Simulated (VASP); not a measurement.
# Cd2SeS (P1) in VASP: a series of runs, part 2 of 2

VASP 6.6.1. The steps go on from the part before.

### Step 4. Single point, PBEsol

This run uses another cell than the first one, of 27.36 Å³/atom.

The input, INCAR:

```
SYSTEM = Cd2SeS
  ALGO = Normal
  EDIFF = 1E-6
  ENCUT = 500
  GGA = PS
  GGA_COMPAT = .FALSE.
  ISIF = 2
  ISMEAR = 0
  LASPH = .TRUE.
  LCHARG = .FALSE.
  LREAL = .FALSE.
  LWAVE = .FALSE.
  NBANDS = 26
  NELM = 120
  PREC = Accurate
  SIGMA = 0.01
```

The input, KPOINTS:

```
k-points
0
G
  4 4 2
  0 0 0
```

The input, POSCAR:

```
Cd2SeS
1.0
    4.3629100000      0.0603800000     -0.1306800000
   -2.1291600000      3.6381700000      0.0964300000
   -0.2130900000      0.0585400000      6.8450600000
Cd Se S
2 1 1
Direct
    0.9865900000      0.9991500000      0.4889100000
    0.3252201305      0.6701435401      0.0092739580
    0.3293700000      0.6575400000      0.6313400000
    0.9847200000      0.0130200000      0.1251600000
```

Potentials or basis: VASP PAW PBE potentials, release 64 (Cd, Se, S).

The run is started by

```bash
cat potpaw_PBE.64/Cd/POTCAR potpaw_PBE.64/Se/POTCAR potpaw_PBE.64/S/POTCAR > POTCAR
mpirun -np 1 vasp_std > vasp.out
```

OUTCAR:

```text
SYSTEM = Cd2SeS
   EDIFF = 1E-6
   ENCUT = 500
   GGA = PS
   ISIF = 2
   ISMEAR = 0
   LASPH = .TRUE.
   LREAL = .FALSE.
   NELM = 120
   PREC = Accurate

 ion  position               nearest neighbor table
   1  0.987  0.999  0.489-   4 2.49   3 2.62   3 2.66   3 2.72
   2  0.325  0.670  0.009-   4 2.53   3 2.59   4 2.59   4 2.70
   3  0.329  0.658  0.631-   2 2.59   1 2.62   1 2.66   1 2.72
   4  0.985  0.013  0.125-   1 2.49   2 2.53   2 2.59   2 2.70

  LATTYP: Found a triclinic cell.
 ALAT       =     4.2165035277
 B/A-ratio  =     3.8651369888
 C/A-ratio  =     1.0352853334
 COS(alpha) =     0.0005384371
 COS(beta)  =     0.4934339636
 COS(gamma) =     0.7898646552

  Lattice vectors:

 A1 = (   2.1291600000,  -3.6381700000,  -0.0964300000)
 A2 = (   0.0039100000, -14.7319800000,  -6.9694200000)
 A3 = (   4.3629100000,   0.0603800000,  -0.1306800000)

Analysis of symmetry for initial positions (statically):
[... 168 lines left out ...]
  free energy    TOTEN  =       -12.81994724 eV

  energy without entropy =      -12.81994724  energy(sigma->0) =      -12.81994724

 E-fermi :   0.9808     XC(G=0):  -9.0677

 val. band max:        0.8914365504   @ k =   0.0000   0.0000   0.0000
 cond. band min:       1.4393471403   @ k =   0.0000   0.0000   0.0000
 fundamental gap:      0.5479105900
 Fermi energy:         0.9808181247

 k-point     1 :       0.0000    0.0000    0.0000
  band No.  band energies     occupation
      1     -11.5778      2.00000
      2     -11.1564      2.00000
      3      -7.0350      2.00000
      4      -7.0066      2.00000
      5      -6.9451      2.00000
      6      -6.8358      2.00000
[... 569 lines left out ...]
     25       8.7406      0.00000
     26       8.7922      0.00000

------------------------ aborting loop because EDIFF is reached ----------------------------------------

  FORCE on cell =-STRESS in cart. coord.  units (eV):
  Direction    XX          YY          ZZ          XY          YZ          ZX
  --------------------------------------------------------------------------------------
  -------------------------------------------------------------------------------------
  Total       -2.4479703     -0.5663033      0.4567259     -0.1874157     -0.1328401      0.7281166
  in kB      -35.8440332     -8.2920104      6.6875402     -2.7442062     -1.9450910     10.6613371
  external PRESSURE =     -12.4828345 kB  Pullay stress =       0.0000000 kB

 VOLUME and BASIS-vectors are now :
 -----------------------------------------------------------------------------
  energy-cutoff  :      500.00
  volume of cell :      109.42
      direct lattice vectors                 reciprocal lattice vectors
     4.362910000  0.060380000 -0.130680000     0.227542189  0.133006526  0.005946005
    -2.129160000  3.638170000  0.096430000    -0.003847118  0.272677003 -0.002451738
    -0.213090000  0.058540000  6.845060000     0.004398236 -0.001302100  0.146238812

 POSITION                                       TOTAL-FORCE (eV/Angst)
 -----------------------------------------------------------------------------------
      2.07287      3.72327      3.31404        -0.067836     -0.184240      0.299642
     -0.00991      2.45828      0.08560        -0.177937      0.252090      0.291780
     -0.09753      2.44909      4.34192         0.077226      0.250215     -0.351478
      4.24185      0.11415      0.72930         0.168547     -0.318065     -0.239945
 -----------------------------------------------------------------------------------
    total drift:                               -0.000095     -0.000104     -0.000224

  FREE ENERGIE OF THE ION-ELECTRON SYSTEM (eV)
  ---------------------------------------------------
  free  energy   TOTEN  =       -12.8199472420 eV

  energy  without entropy=      -12.8199472420  energy(sigma->0) =      -12.81994724
```

stdout:

```text
POSCAR found type information on POSCAR CdSeS
 POSCAR found :  3 types and       4 ions
 scaLAPACK will be used
 -----------------------------------------------------------------------------
|                                                                             |
|                                                                             |
|     You enforced a specific xc type in the INCAR file but a different       |
|     I HOPE YOU KNOW WHAT YOU ARE DOING!                                     |
|                                                                             |
 -----------------------------------------------------------------------------

 LDA part: xc-table for (Slater+PW92), standard interpolation
 POSCAR, INCAR and KPOINTS ok, starting setup
 FFT: planning ... GRIDC
 FFT: planning ... GRID_SOFT
 FFT: planning ... GRID
 WAVECAR not read
 entering main loop
```

It took 49 s on 1 thread of Intel Xeon 8481C, shared host; peak memory 0.24 GiB.

What came out:

```yaml
Free_energy: -12.8199 eV
Pressure: -1.2 GPa
Largest_force: 0.438 eV/Å
Band_gap_on_the_k_mesh: 0.55 eV
```

Forces on the atoms (eV/Å):
```
Cd  -0.068 -0.184  0.300
Cd  -0.178  0.252  0.292
Se   0.077  0.250 -0.351
S    0.169 -0.318 -0.240
```

Levels at points of the mesh, in eV from the valence-band top:
| k point | band 14 | band 15 | band 16 | band 17 | band 18 | band 19 | band 20 | band 21 | band 22 | band 23 |
| --- | --- | --- | --- | --- | --- | --- | --- | --- | --- | --- |
| (0.00, 0.00, 0.00) | -1.18 | -0.92 | -0.25 | -0.10 | 0.00 | 0.55 | 2.17 | 5.72 | 5.94 | 6.47 |
| (0.50, 0.00, 0.00) | -3.59 | -2.81 | -1.86 | -1.49 | -0.63 | 3.23 | 3.56 | 4.75 | 5.91 | 6.59 |
| (0.00, 0.50, 0.00) | -3.65 | -2.68 | -2.11 | -1.56 | -0.84 | 3.00 | 3.23 | 4.90 | 6.02 | 6.24 |
| (0.50, 0.50, 0.00) | -3.46 | -2.76 | -2.09 | -1.34 | -0.77 | 2.94 | 3.21 | 4.49 | 6.04 | 6.35 |
| (0.00, 0.00, 0.50) | -2.63 | -0.99 | -0.74 | -0.34 | -0.23 | 2.11 | 2.42 | 5.55 | 5.80 | 6.10 |
| (0.50, 0.00, 0.50) | -4.12 | -1.61 | -1.54 | -1.25 | -1.03 | 2.88 | 3.08 | 4.67 | 5.23 | 7.10 |
| (0.00, 0.50, 0.50) | -4.13 | -1.77 | -1.50 | -1.30 | -1.21 | 2.74 | 2.83 | 4.74 | 5.10 | 7.09 |
| (0.50, 0.50, 0.50) | -4.01 | -1.74 | -1.68 | -1.25 | -1.19 | 2.87 | 2.96 | 4.67 | 5.06 | 6.92 |

Caveat: the k points lie up to 0.46 Å⁻¹ apart; semilocal functionals underestimate gaps, and a narrow one can read as zero; the PAW data sets were made with another functional, which shifts forces and pressure a little.

### Step 5. Overview

| cell | gap on the mesh (eV) | pressure (GPa) | largest force (eV/Å) |
| --- | --- | --- | --- |
| a = 4.358, b = 4.209, c = 6.837 Å, angles 87.4, 93.5, 119.6°, 4 atoms, atomic positions A | 0.56 | -0.9 | 0.51 |
| a = 4.373, b = 4.224, c = 6.860 Å, angles 87.4, 93.5, 119.6°, 4 atoms, atomic positions A | 0.54 | -1.4 | 0.48 |
| a = 4.365, b = 4.217, c = 6.849 Å, angles 87.4, 93.5, 119.6°, 4 atoms, atomic positions B | 0.55 | -1.2 | 0.44 |

Alike in all rows: task single point; level PBEsol; potentials or basis VASP PAW PBE potentials, release 64 (Cd, Se, S); no spin polarisation; k mesh 4 × 4 × 2; cutoff (eV) 500; smearing gaussian 0.01 eV.

Caveats: all runs use coarse meshes; semilocal functionals underestimate gaps, and a narrow one can read as zero; the PAW data sets were made with another functional, which shifts forces and pressure a little.

Total energies depend on the potentials used, so only differences within one code and one set of settings carry meaning.
